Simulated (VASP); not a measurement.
**BIr: single point with r2SCAN**

The system is BIr.

```xyz
2
Lattice="3.0838 0.0000 0.0000 -1.5419 2.6706 0.0000 0.0000 0.0000 2.6304" Properties=species:S:1:pos:R:3 pbc="T T T"
B     0.0000    1.7804    1.3152
Ir    0.0000    0.0000    0.0000
```

The cell comes from a database or a generator and needn't be the stable form of this composition.

| Property | Result |
| --- | --- |
| Program | VASP 6.6.1 |
| Task | single point |
| Functional | r2SCAN |
| Potentials or basis | VASP PAW PBE potentials, release 64 (B, Ir) |
| Cutoff | 520 eV |
| k mesh | 21 × 21 × 20 |
| Occupations | gaussian, width 0.15 eV |
| Spin | no spin polarisation |
| Dipole correction | no |
| Further INCAR settings | ALGO = Normal; EDIFF = 1e-06; NBANDS = 13 |

```yaml
Pressure: 3.5 GPa
Band_gap_on_the_k_mesh: none (metal or under the smearing width)
```

Stress tensor (GPa, compression positive):
```
-4.16  0.00  0.00
 0.00 -4.16  0.00
 0.00  0.00 18.73
```

Levels at points of the mesh, in eV from the Fermi level:
```tsv
k point	band 2	band 3	band 4	band 5	band 6	band 7	band 8	band 9	band 10	band 11
(0.00, 0.00, 0.00)	-6.60	-5.35	-5.35	-0.82	-0.82	3.91	6.21	6.21	8.66	14.47
(0.00, 0.00, 0.50)	-7.76	-4.89	-4.89	-3.37	-3.37	2.71	5.05	5.05	10.80	14.25
```

Run time: 3.1 min on 1 thread of Intel(R) Xeon(R) Platinum 8559C (Emerald Rapids), with other jobs on the host, peak memory 0.27 GiB.

Caveat: the PAW data sets were made with another functional, which shifts forces and pressure a little. Spin-orbit coupling is left out, which matters for the levels of Ir.
